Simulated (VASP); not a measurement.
# Be5Pd (F-43m) in VASP: notebook, part 2 of 2

VASP 6.6.1. The steps go on from the part before.

## (3) Relaxation of cell and atoms, r2SCAN

The input, POSCAR:

```
Be5Pd
1.0
    0.0000000000      2.9879170000      2.9879170000
    2.9879170000      0.0000000000      2.9879170000
    2.9879170000      2.9879170000      0.0000000000
Be Pd
5 1
Direct
    0.2500000000      0.2500000000      0.2500000000
    0.6246140000      0.6246140000      0.6246140000
    0.1261570000      0.6246140000      0.6246140000
    0.6246140000      0.1261570000      0.6246140000
    0.6246140000      0.6246140000      0.1261570000
    0.0000000000      0.0000000000      0.0000000000
```

The input, INCAR.step1:

```
PREC = Accurate ; ENCUT = 600
ISMEAR = 0 ; SIGMA = 0.1
LREAL = False ; LASPH = True
NELM = 100 ; GGA = PE
ALGO = Normal ; EDIFF = 1E-4
LWAVE = True ; LCHARG = False
```

The input, INCAR.step2:

```
PREC = Accurate ; ENCUT = 600
EDIFF = 1E-6 ; ISMEAR = 0
SIGMA = 0.1 ; LREAL = False
LASPH = True ; NELM = 100
ALGO = Normal ; ISIF = 3
LWAVE = False ; LCHARG = False
METAGGA = R2SCAN ; LMIXTAU = True
IBRION = 2 ; NSW = 70
EDIFFG = -0.02 ; ISTART = 1
```

The input, KPOINTS:

```
Automatic mesh
0
Gamma
  12 12 12
```

Potentials or basis: VASP PAW PBE potentials, release 64 (Be, Pd).

On the command line:

```bash
$ cat potpaw_PBE.64/Be/POTCAR potpaw_PBE.64/Pd/POTCAR > POTCAR
$ cp INCAR.step1 INCAR
$ mpirun -np 1 vasp_std > vasp.out
$ cp INCAR.step2 INCAR
$ mpirun -np 1 vasp_std > vasp.out
```

OUTCAR:

```text
PREC = Accurate
   ENCUT = 600
   EDIFF = 1E-6
   ISMEAR = 0
   LREAL = False
   LASPH = True
   NELM = 100
   ISIF = 3
   METAGGA = R2SCAN
   IBRION = 2
   NSW = 70
   EDIFFG = -0.02
   ISTART = 1

 ion  position               nearest neighbor table
   1  0.250  0.250  0.250-   6 2.59   6 2.59   6 2.59   6 2.59
   2  0.625  0.625  0.625-   3 2.11   4 2.11   5 2.11   3 2.12   4 2.12   5 2.12   6 2.48   6 2.48
                             6 2.48
   3  0.126  0.625  0.625-   2 2.11   4 2.11   5 2.11   4 2.12   5 2.12   2 2.12   6 2.48   6 2.48
[... 675 lines left out ...]
  -------------------------------------------------------------------------------------
  Total       -0.0049901     -0.0049901     -0.0049901     -0.0000000      0.0000000     -0.0000000
  in kB       -0.1496956     -0.1496956     -0.1496956     -0.0000000      0.0000000     -0.0000000
  external PRESSURE =      -0.1496956 kB  Pullay stress =       0.0000000 kB

 VOLUME and BASIS-vectors are now :
 -----------------------------------------------------------------------------
  energy-cutoff  :      600.00
  volume of cell :       53.41
      direct lattice vectors                 reciprocal lattice vectors
    -0.000000000  2.989002877  2.989002877    -0.167279866  0.167279866  0.167279866
     2.989002877 -0.000000000  2.989002877     0.167279866 -0.167279866  0.167279866
     2.989002877  2.989002877  0.000000000     0.167279866  0.167279866 -0.167279866

 POSITION                                       TOTAL-FORCE (eV/Angst)
 -----------------------------------------------------------------------------------
      1.49450      1.49450      1.49450         0.000000      0.000000      0.000000
      3.73548      3.73548      3.73548        -0.007310     -0.007310     -0.007310
      3.73548      2.24253      2.24253        -0.007310      0.007310      0.007310
      2.24253      3.73548      2.24253         0.007310     -0.007310      0.007310
      2.24253      2.24253      3.73548         0.007310      0.007310     -0.007310
      5.97801      5.97801      5.97801         0.000000      0.000000      0.000000
 -----------------------------------------------------------------------------------
    total drift:                               -0.000110     -0.000110     -0.000110

  FREE ENERGIE OF THE ION-ELECTRON SYSTEM (eV)
  ---------------------------------------------------
  free  energy   TOTEN  =       -46.5810561547 eV

  energy  without entropy=      -46.5774620908  energy(sigma->0) =      -46.57925912

 reached required accuracy - stopping structural energy minimisation
```

OSZICAR.step1:

```text
N       E                     dE             d eps       ncg     rms          rms(c)
DAV:   1     0.754428225490E+02    0.75443E+02   -0.96502E+03  2016   0.142E+03
DAV:   2    -0.250173418061E+02   -0.10046E+03   -0.96577E+02  2256   0.265E+02
DAV:   3    -0.298626587315E+02   -0.48453E+01   -0.47064E+01  2842   0.594E+01
DAV:   4    -0.299206116108E+02   -0.57953E-01   -0.57929E-01  2388   0.712E+00
DAV:   5    -0.299216544507E+02   -0.10428E-02   -0.10426E-02  2826   0.924E-01    0.157E+01
DAV:   6    -0.282776717544E+02    0.16440E+01   -0.51804E+01  2100   0.724E+01    0.144E+01
DAV:   7    -0.259838877682E+02    0.22938E+01   -0.87361E+00  2058   0.391E+01    0.164E+00
DAV:   8    -0.259411947773E+02    0.42693E-01   -0.68586E-01  2502   0.756E+00    0.124E+00
DAV:   9    -0.259209712643E+02    0.20224E-01   -0.37766E-02  2692   0.250E+00    0.373E-01
DAV:  10    -0.259187749469E+02    0.21963E-02   -0.30575E-03  2526   0.647E-01    0.990E-02
DAV:  11    -0.259187368381E+02    0.38109E-04   -0.17749E-04  2024   0.114E-01
   1 F= -.25918737E+02 E0= -.25916778E+02  d E =-.391780E-02
```

Run time: 6.3 min. Hardware: 1 thread of Intel Xeon Platinum 8259CL at 2.50GHz (Skylake/Cascade Lake), shared host; peak memory 0.26 GiB.

What came out:

```
Free energy                            : -46.5811 eV
Relaxed volume                         : 8.90 Å³/atom
Relaxed cell                           : a = 4.227 Å, b = 4.227 Å, c = 4.227 Å, α = 60.00°, β = 60.00°, γ = 60.00°
Space group after relaxing (to 0.05 Å) : F-43m (No. 216)
Energy gained by relaxing              : 0.0 meV/atom
Ionic steps                            : 2
Pressure after relaxing                : 0.0 GPa
Largest force after relaxing           : 0.013 eV/Å
Band gap on the k mesh                 : none (metal or under the smearing width)
```

Forces in eV/Å, atoms in the order of the input:
```
Be   0.000  0.000  0.000
Be  -0.007 -0.007 -0.007
Be  -0.007  0.007  0.007
Be   0.007 -0.007  0.007
Be   0.007  0.007 -0.007
Pd   0.000  0.000  0.000
```

The path:
| step | energy change (eV) | largest force (eV/Å) | pressure (GPa) | volume (Å³) |
| --- | --- | --- | --- | --- |
| 1 | 0.0000 | 0.0549 | 0.14 | 53.35 |
| 2 | -0.0002 | 0.0127 | -0.01 | 53.41 |

Final structure:
```
Be Pd
1.0
     0.00000    2.98900    2.98900
     2.98900    0.00000    2.98900
     2.98900    2.98900    0.00000
Be Pd
5 1
Direct
  0.25000 0.25000 0.25000
  0.62487 0.62487 0.62487
  0.12539 0.62487 0.62487
  0.62487 0.12539 0.62487
  0.62487 0.62487 0.12539
  0.00000 0.00000 0.00000
```

Levels at points of the mesh, in eV from the Fermi level:
| k point | band 6 | band 7 | band 8 | band 9 | band 10 | band 11 | band 12 | band 13 | band 14 |
| --- | --- | --- | --- | --- | --- | --- | --- | --- | --- |
| (0.00, 0.00, 0.00) | -4.94 | -3.77 | -0.12 | -0.12 | -0.12 | 3.39 | 3.40 | 3.40 | 3.40 |
| (0.50, 0.00, 0.00) | -4.35 | -4.35 | -2.88 | -1.48 | -1.48 | 2.17 | 2.17 | 3.86 | 6.22 |
| (0.50, 0.50, 0.00) | -4.19 | -4.19 | -3.99 | -3.99 | -2.06 | -0.23 | 5.96 | 6.80 | 6.80 |

Caveat: the PAW data sets were made with another functional, which shifts forces and pressure a little.
